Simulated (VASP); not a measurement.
# LaB6: structure and properties in VASP

What structure does LaB6 take at this level, and what are its properties? The steps: relaxing cell and atoms (PBE + rVV10), single point with fields (PBE + rVV10), bands along the symmetry lines (PBE + rVV10), total and projected DOS (PBE + rVV10), volume scan with PBE + rVV10, fit for PBE + rVV10 and electric field gradients (PBE + rVV10). The start is a cell from a database of measured crystal structures.

Method: PBE with rVV10; plane waves and PAW (La, B), in VASP 6.6.1.

### Step 1. Starting point

Before any relaxation, the start is as follows. The structure is cubic, space group Pm-3m (No. 221). The conventional cell has a = 4.157 Å, b = 4.157 Å, c = 4.157 Å, α = 90.00°, β = 90.00°, γ = 90.00°. Nearest to La lie 24 B at 3.05 Å. Nearest to B lie 6 B at 1.64 to 2.51 Å and 4 La at 3.05 Å. Farther neighbours are not listed.

Coordinates:

```cif
data_structure
_symmetry_space_group_name_H-M 'P 1'
_symmetry_Int_Tables_number 1
_cell_length_a 4.1570
_cell_length_b 4.1570
_cell_length_c 4.1570
_cell_angle_alpha 90.000
_cell_angle_beta 90.000
_cell_angle_gamma 90.000
_cell_volume 71.84
loop_
_atom_site_label
_atom_site_type_symbol
_atom_site_fract_x
_atom_site_fract_y
_atom_site_fract_z
_atom_site_occupancy
La1 La 0.00000 0.00000 0.00000 1
B2 B 0.50000 0.50000 0.80250 1
B3 B 0.50000 0.50000 0.19750 1
B4 B 0.50000 0.80250 0.50000 1
B5 B 0.80250 0.50000 0.50000 1
B6 B 0.50000 0.19750 0.50000 1
B7 B 0.19750 0.50000 0.50000 1
```

### Step 2. Relaxing cell and atoms (PBE + rVV10)

Properties are meant for the cell that this level of theory prefers, so cell and atoms are relaxed first (ISIF = 3) until forces and stress are small; EDIFFG sets the threshold. PBE, the usual starting point, adds the gradient of the density. LUSE_VDW switches on a nonlocal correlation term for dispersion.

The input, INCAR:

```
SYSTEM = LaB6
PREC = Accurate
ENCUT = 420
EDIFF = 1E-06
NELM = 100
ISMEAR = -1
SIGMA = 0.05
LREAL = .FALSE.
ALGO = Normal
GGA = PE
LUSE_VDW = .TRUE.
IVDW_NL = 2
BPARAM = 10
CPARAM = 0.0093
LASPH = .TRUE.
NBANDS = 21
LORBIT = 11
LWAVE = .FALSE.
LCHARG = .FALSE.
KPAR = 2
IBRION = 2
NSW = 60
ISIF = 3
EDIFFG = -0.01
```

The input, POSCAR:

```
LaB6
1.0
    4.1570000000      0.0000000000      0.0000000000
    0.0000000000      4.1570000000      0.0000000000
    0.0000000000      0.0000000000      4.1570000000
La B
1 6
Direct
    0.0000000000      0.0000000000      0.0000000000
    0.5000000000      0.5000000000      0.8025000000
    0.5000000000      0.5000000000      0.1975000000
    0.5000000000      0.8025000000      0.5000000000
    0.8025000000      0.5000000000      0.5000000000
    0.5000000000      0.1975000000      0.5000000000
    0.1975000000      0.5000000000      0.5000000000
```

The input, KPOINTS:

```
Automatic mesh
0
Gamma
6 6 6
0 0 0
```

Potentials, in the order of the species: La and B (PBE family, release 64).

Started as:

```sh
mpirun -np 2 vasp_std
```

The log of the run:

```text
[banner, memory and clock lines left out]
running    2 mpi-ranks, on    1 nodes
 distrk:  each k-point on    1 cores,    2 groups
 distr:  one band on    1 cores,    1 groups

 POSCAR found type information on POSCAR LaB
 POSCAR found :  2 types and       7 ions
|                                                                             |
|               ----> ADVICE to this user running VASP <----                  |
|                                                                             |
|     You have switched on vdW-DFT.                                           |
|     This routine was written and supplied by Jiri Klimes. We recommend      |
|     that you carefully read and cite the following publications:            |
|       J. Klimes, D.R. Bowler, A. Michelides                                 |
|          J. Phys.: Cond Matt. 22 022201 (2010)                              |
|       J. Klimes, D.R. Bowler, A. Michelides                                 |
|          Phys. Rev. B. 83, 195131 (2011)                                    |
|     and references therein.                                                 |
|                                                                             |

 LDA part: xc-table for (Slater+PW92), standard interpolation
 POSCAR, INCAR and KPOINTS ok, starting setup
 FFT: planning ... GRIDC
 FFT: planning ... GRID_SOFT
 FFT: planning ... GRID
 WAVECAR not read
 entering main loop
       N       E                     dE             d eps       ncg     rms          rms(c)
Total rVV10 correction in eV:      0.2991116    30.3005447
Total rVV10 correction in eV:      0.2991116    30.3005447
DAV:   1     0.205634773557E+03    0.20563E+03   -0.97193E+03   872   0.148E+03
DAV:   2    -0.128200289994E+02   -0.21845E+03   -0.19432E+03  1029   0.280E+02
DAV:   3    -0.515871938546E+02   -0.38767E+02   -0.35800E+02  1252   0.136E+02
DAV:   4    -0.529041107949E+02   -0.13169E+01   -0.13121E+01  1559   0.268E+01
DAV:   5    -0.529394068360E+02   -0.35296E-01   -0.35247E-01  1289   0.344E+00    0.900E+00
Total rVV10 correction in eV:      0.3388273    30.3005447
Total rVV10 correction in eV:      0.3388273    30.3005447
DAV:   6    -0.489683815684E+02    0.39710E+01   -0.97487E+00  1282   0.173E+01    0.460E+00
Total rVV10 correction in eV:      0.3701951    30.3005447
Total rVV10 correction in eV:      0.3701951    30.3005447
DAV:   7    -0.486817317472E+02    0.28665E+00   -0.44176E+00  1396   0.108E+01    0.189E+00
Total rVV10 correction in eV:      0.3732978    30.3005447
Total rVV10 correction in eV:      0.3732978    30.3005447
DAV:   8    -0.488042130040E+02   -0.12248E+00   -0.22700E+00  1417   0.139E+01    0.147E+00
Total rVV10 correction in eV:      0.3784043    30.3005447
Total rVV10 correction in eV:      0.3784043    30.3005447
DAV:   9    -0.486658088481E+02    0.13840E+00   -0.34894E-01  1430   0.460E+00    0.719E-01
Total rVV10 correction in eV:      0.3805527    30.3005447
Total rVV10 correction in eV:      0.3805527    30.3005447
DAV:  10    -0.486456620686E+02    0.20147E-01   -0.28588E-01  1438   0.416E+00    0.230E-01
Total rVV10 correction in eV:      0.3811635    30.3005447
Total rVV10 correction in eV:      0.3811635    30.3005447
DAV:  11    -0.486445707204E+02    0.10913E-02   -0.16412E-02  1425   0.113E+00    0.137E-01
Total rVV10 correction in eV:      0.3810789    30.3005447
Total rVV10 correction in eV:      0.3810789    30.3005447
DAV:  12    -0.486440972902E+02    0.47343E-03   -0.11787E-03  1405   0.248E-01    0.839E-02
Total rVV10 correction in eV:      0.3810889    30.3005447
Total rVV10 correction in eV:      0.3810889    30.3005447
DAV:  13    -0.486437300720E+02    0.36722E-03   -0.23702E-03  1475   0.415E-01    0.588E-03
Total rVV10 correction in eV:      0.3810830    30.3005447
Total rVV10 correction in eV:      0.3810830    30.3005447
DAV:  14    -0.486437381656E+02   -0.80936E-05   -0.93130E-05  1284   0.701E-02    0.407E-03
Total rVV10 correction in eV:      0.3811040    30.3005447
Total rVV10 correction in eV:      0.3811040    30.3005447
DAV:  15    -0.486437378357E+02    0.32982E-06   -0.57716E-06  1422   0.186E-02
Total rVV10 correction in eV:      0.3811039    30.3005447
Total rVV10 correction in eV:      0.3811039    30.3005447
Total rVV10 correction in eV:      0.3811067    30.3005447
Total rVV10 correction in eV:      0.3811067    30.3005447
   1 F= -.48643738E+02 E0= -.48639509E+02  d E =-.486437E+02
 curvature:   0.00 expect dE= 0.000E+00 dE for cont linesearch  0.000E+00
 trial: gam= 0.00000 g(F)=  0.871E-01 g(S)=  0.857E-02 ort = 0.000E+00 (trialstep = 0.100E+01)
 search vector abs. value=  0.957E-01
 bond charge predicted
       N       E                     dE             d eps       ncg     rms          rms(c)
Total rVV10 correction in eV:      0.3871922    30.3005447
Total rVV10 correction in eV:      0.3871922    30.3005447
DAV:   1    -0.486162855393E+02    0.27453E-01   -0.69739E+00  1008   0.159E+01    0.109E+00
Total rVV10 correction in eV:      0.3854362    30.3005447
Total rVV10 correction in eV:      0.3854362    30.3005447
DAV:   2    -0.486030315816E+02    0.13254E-01   -0.33991E-01  1282   0.508E+00    0.563E-01
Total rVV10 correction in eV:      0.3831153    30.3005448
Total rVV10 correction in eV:      0.3831153    30.3005448
DAV:   3    -0.485921984739E+02    0.10833E-01   -0.83962E-02  1379   0.196E+00    0.137E-01
Total rVV10 correction in eV:      0.3829545    30.3005448
Total rVV10 correction in eV:      0.3829545    30.3005448
DAV:   4    -0.485916562594E+02    0.54221E-03   -0.16731E-02  1389   0.117E+00    0.116E-01
Total rVV10 correction in eV:      0.3823543    30.3005448
Total rVV10 correction in eV:      0.3823543    30.3005448
DAV:   5    -0.485913281010E+02    0.32816E-03   -0.20312E-03  1475   0.362E-01    0.231E-02
Total rVV10 correction in eV:      0.3823181    30.3005448
Total rVV10 correction in eV:      0.3823181    30.3005448
DAV:   6    -0.485913347142E+02   -0.66131E-05   -0.12752E-04  1266   0.753E-02    0.144E-02
Total rVV10 correction in eV:      0.3822851    30.3005448
Total rVV10 correction in eV:      0.3822851    30.3005448
DAV:   7    -0.485913392281E+02   -0.45139E-05   -0.33829E-05  1418   0.456E-02    0.336E-03
Total rVV10 correction in eV:      0.3822824    30.3005448
Total rVV10 correction in eV:      0.3822824    30.3005448
DAV:   8    -0.485913389929E+02    0.23518E-06   -0.35698E-06  1091   0.113E-02
Total rVV10 correction in eV:      0.3822773    30.3005448
Total rVV10 correction in eV:      0.3822773    30.3005448
Total rVV10 correction in eV:      0.3822788    30.3005448
Total rVV10 correction in eV:      0.3822788    30.3005448
   2 F= -.48591339E+02 E0= -.48585789E+02  d E =0.523988E-01
[...]
3 F= -.48659348E+02 E0= -.48654695E+02  d E =-.156097E-01
[...]
4 F= -.48659344E+02 E0= -.48654683E+02  d E =-.156067E-01
 curvature:  -0.16 expect dE=-0.735E-04 dE for cont linesearch -0.378E-05
 ZBRENT: accuracy reached
 trial: gam= 0.02066 g(F)=  0.120E-03 g(S)=  0.345E-03 ort =-0.151E-02 (trialstep = 0.867E+00)
 search vector abs. value=  0.443E-03
 bond charge predicted
       N       E                     dE             d eps       ncg     rms          rms(c)
Total rVV10 correction in eV:      0.3813675    30.3005447
Total rVV10 correction in eV:      0.3813675    30.3005447
DAV:   1    -0.486599726673E+02   -0.62777E-03   -0.18285E-02  1221   0.120E+00    0.117E-01
Total rVV10 correction in eV:      0.3808661    30.3005447
Total rVV10 correction in eV:      0.3808661    30.3005447
DAV:   2    -0.486595240473E+02    0.44862E-03   -0.15298E-03  1385   0.469E-01    0.432E-02
Total rVV10 correction in eV:      0.3805403    30.3005447
Total rVV10 correction in eV:      0.3805403    30.3005447
DAV:   3    -0.486594581391E+02    0.65908E-04   -0.23692E-04  1340   0.125E-01    0.101E-02
Total rVV10 correction in eV:      0.3804568    30.3005447
Total rVV10 correction in eV:      0.3804568    30.3005447
DAV:   4    -0.486594583244E+02   -0.18532E-06   -0.31989E-05  1572   0.381E-02    0.498E-03
Total rVV10 correction in eV:      0.3804355    30.3005447
Total rVV10 correction in eV:      0.3804355    30.3005447
DAV:   5    -0.486594597604E+02   -0.14361E-05   -0.16086E-06   818   0.881E-03    0.249E-03
Total rVV10 correction in eV:      0.3804146    30.3005447
Total rVV10 correction in eV:      0.3804146    30.3005447
DAV:   6    -0.486594609762E+02   -0.12157E-05   -0.72101E-07  1003   0.991E-03    0.526E-04
Total rVV10 correction in eV:      0.3804126    30.3005447
Total rVV10 correction in eV:      0.3804126    30.3005447
DAV:   7    -0.486594610230E+02   -0.46799E-07   -0.10483E-07   465   0.429E-03
Total rVV10 correction in eV:      0.3804111    30.3005447
Total rVV10 correction in eV:      0.3804111    30.3005447
Total rVV10 correction in eV:      0.3804105    30.3005447
Total rVV10 correction in eV:      0.3804105    30.3005447
   5 F= -.48659461E+02 E0= -.48654837E+02  d E =-.116531E-03
 trial-energy change:   -0.000117  1 .order   -0.000112   -0.000376    0.000153
 step:   0.6260(harm=  0.6164)  dis= 0.00027  next Energy=   -48.659482 (dE=-0.138E-03)
 reached required accuracy - stopping structural energy minimisation
```

Wall time 2.6 min (2 MPI ranks of AMD EPYC 7R43, shared host); peak memory 0.48 GiB.

Lines that name or quote the potential files are left out of all logs, and their timing lines are given in words.

From OUTCAR (step 2):

```text
ion  position               nearest neighbor table
   1  0.000  0.000  0.000-
   2  0.500  0.500  0.803-   3 1.64   4 1.78   5 1.78   6 1.78   7 1.78
   3  0.500  0.500  0.197-   2 1.64   4 1.78   5 1.78   6 1.78   7 1.78
   4  0.500  0.803  0.500-   6 1.64   3 1.78   5 1.78   2 1.78   7 1.78
   5  0.803  0.500  0.500-   7 1.64   3 1.78   4 1.78   6 1.78   2 1.78
   6  0.500  0.197  0.500-   4 1.64   3 1.78   2 1.78   5 1.78   7 1.78
   7  0.197  0.500  0.500-   5 1.64   3 1.78   4 1.78   2 1.78   6 1.78

  LATTYP: Found a simple cubic cell.
 ALAT       =     4.1570000000

 Subroutine GETGRP returns: Found 48 space group operations
 (whereof 48 operations were pure point group operations)

The static configuration has the point symmetry O_h .

 Found     20 irreducible k-points:

   k-points           NKPTS =     20   k-points in BZ     NKDIM =     20   number of bands    NBANDS=     21

   dimension x,y,z NGX =    28 NGY =   28 NGZ =   28
   dimension x,y,z NGXF=    56 NGYF=   56 NGZF=   56

   ENCUT  =  420.0 eV  30.87 Ry    5.56 a.u.   6.95  6.95  6.95*2*pi/ulx,y,z

   NELECT =      29.0000    total number of electrons

 k-points in reciprocal lattice and weights: Automatic mesh
   0.00000000  0.00000000  0.00000000       0.005
   0.16666667  0.00000000  0.00000000       0.028
   0.33333333  0.00000000  0.00000000       0.028
   0.50000000  0.00000000  0.00000000       0.014
   0.16666667  0.16666667  0.00000000       0.056
   0.33333333  0.16666667  0.00000000       0.111
   0.50000000  0.16666667  0.00000000       0.056
   0.33333333  0.33333333  0.00000000       0.056
   0.50000000  0.33333333  0.00000000       0.056
[...]
0.50000000  0.50000000  0.33333333       0.028
   0.50000000  0.50000000  0.50000000       0.005

 average (electrostatic) potential at core
       1 -95.7762       2 -23.9610       3 -23.9610       4 -23.9610       5 -23.9610
       6 -23.9610       7 -23.9610

 E-fermi :   8.6227

 k-point     1 :       0.0000    0.0000    0.0000
  band No.  band energies     occupation
    ...
     10       1.6307      2.00000
     11       1.6307      2.00000
     12       6.7562      2.00000
     13       6.7562      2.00000
     14       6.7562      2.00000
     15       8.8220      0.03648
     16       8.8220      0.03648
     17       8.8220      0.03648
     18      10.1101      0.00000
     19      10.1101      0.00000
    ...

 k-point     2 :       0.1667    0.0000    0.0000
  band No.  band energies     occupation
    ...
     11       2.9853      2.00000
     12       6.1115      2.00000
     13       6.1115      2.00000
     14       6.8432      2.00000
     15       7.7805      2.00000
     16       9.5352      0.00000
     17       9.5352      0.00000
     18      10.1826      0.00000
     19      10.5168      0.00000
     20      10.5624      0.00000
    ...

 k-point     3 :       0.3333    0.0000    0.0000
  band No.  band energies     occupation
    ...
     11       4.6271      2.00000
     12       5.3983      2.00000
     13       5.3983      2.00000
     14       6.5892      2.00000
     15       7.0361      2.00000
     16      10.1126      0.00000
     17      10.1126      0.00000
     18      10.1775      0.00000
     19      10.6538      0.00000
     20      10.7154      0.00000
    ...

  Total        0.0645627      0.0645627      0.0645627     -0.0000000      0.0000000      0.0000000
  in kB        1.4500669      1.4500669      1.4500669     -0.0000000      0.0000000      0.0000000
  external PRESSURE =       1.4500669 kB  Pullay stress =       0.0000000 kB

  energy-cutoff  :      420.00
  volume of cell :       71.34
      direct lattice vectors                 reciprocal lattice vectors
     4.147325267  0.000000000 -0.000000000     0.241119260 -0.000000000 -0.000000000
     0.000000000  4.147325267 -0.000000000    -0.000000000  0.241119260 -0.000000000
     0.000000000  0.000000000  4.147325267     0.000000000  0.000000000  0.241119260

 POSITION                                       TOTAL-FORCE (eV/Angst)
 -----------------------------------------------------------------------------------
      0.00000      0.00000      0.00000         0.000000      0.000000      0.000000
      2.07366      2.07366      3.31989         0.000000      0.000000      0.005416
      2.07366      2.07366      0.82744         0.000000     -0.000000     -0.005416
      2.07366      3.31989      2.07366         0.000000      0.005416      0.000000
      3.31989      2.07366      2.07366         0.005416      0.000000      0.000000
      2.07366      0.82744      2.07366         0.000000     -0.005416      0.000000
      0.82744      2.07366      2.07366        -0.005416     -0.000000      0.000000
 -----------------------------------------------------------------------------------
    total drift:                                0.000000     -0.000000     -0.000000

  FREE ENERGIE OF THE ION-ELECTRON SYSTEM (eV)
  ---------------------------------------------------
  free  energy   TOTEN  =       -48.6594610230 eV

  energy  without entropy=      -48.6502136644  energy(sigma->0) =      -48.65483734

 reached required accuracy - stopping structural energy minimisation

 total charge
# of ion       s       p       d       f       tot
--------------------------------------------------
    1        1.993   5.656   0.636   0.228   8.513
    2        0.696   1.364   0.000   0.000   2.060
    3        0.696   1.364   0.000   0.000   2.060
    4        0.696   1.364   0.000   0.000   2.060
    5        0.696   1.364   0.000   0.000   2.060
    6        0.696   1.364   0.000   0.000   2.060
    7        0.696   1.364   0.000   0.000   2.060
--------------------------------------------------
tot          6.170  13.839   0.636   0.228  20.873

[... 3 further parts left out ...]
```

This run has no spin polarisation. Its electron count is odd, so without a moment it is a metal by construction. The run keeps the 48 symmetry operations of its start, so it cannot find a distortion of lower symmetry.

Relaxation path:

```csv
step,energy less that of the first step (eV),largest force (eV/Å),pressure (GPa),volume (Å³)
1,0.0000,0.5487,-1.44,71.84
2,0.0524,1.1894,2.49,70.88
3,-0.0156,0.0091,-0.31,71.52
4,-0.0156,0.0204,-0.29,71.52
5,-0.0157,0.0054,0.14,71.34
```

```
conventional cell, symmetrised  before  after  change
                         a (Å)   4.157  4.147  -0.2 %
                         b (Å)   4.157  4.147  -0.2 %
                         c (Å)   4.157  4.147  -0.2 %
              volume (Å³/atom)   10.26  10.19  -0.7 %
```

The relaxed structure:

```cif
data_structure
_symmetry_space_group_name_H-M 'P 1'
_symmetry_Int_Tables_number 1
_cell_length_a 4.1473
_cell_length_b 4.1473
_cell_length_c 4.1473
_cell_angle_alpha 90.000
_cell_angle_beta 90.000
_cell_angle_gamma 90.000
_cell_volume 71.34
loop_
_atom_site_label
_atom_site_type_symbol
_atom_site_fract_x
_atom_site_fract_y
_atom_site_fract_z
_atom_site_occupancy
La1 La 0.00000 0.00000 0.00000 1
B2 B 0.50000 0.50000 0.80049 1
B3 B 0.50000 0.50000 0.19951 1
B4 B 0.50000 0.80049 0.50000 1
B5 B 0.80049 0.50000 0.50000 1
B6 B 0.50000 0.19951 0.50000 1
B7 B 0.19951 0.50000 0.50000 1
```

Numbers from this step:

```yaml
electrons: 29
bands: 21
irreducible_k_points: 20
symmetry_operations: 48
free_energy_toten: -48.66 eV
energy_at_zero_smearing: -48.65 eV
fermi_energy: 8.623 eV
pressure: 0.1450 GPa
metallic: yes
scf_cycles_over_all_ionic_steps: 41
```

It ends with a largest force of 0.005 eV/Å and a pressure of 0.15 GPa. The volume lies -0.7 % from that of the database's start, which holds the thermal and zero-point expansion of its experiment.

[end of part 1 of 7]

[Lines on the potential files, build, host, timing and source positions are cut from VASP's logs without a mark.]

[Logs are printed without paths, hosts, clocks, repeated set-up lines and the standing remarks that a program may print on its own settings, such as how far it seeks lower states.]

[Hosts, paths, dates, database ids (printed as entryN), source tags and the programs' standing remarks are cut or masked in the printed files.]

[A measured line is paired with the nearest computed mode of its activity, which favours agreement.]

[In band tables of VASP the shares of atoms and orbitals are scaled to a sum of 1 inside the atoms' spheres.]
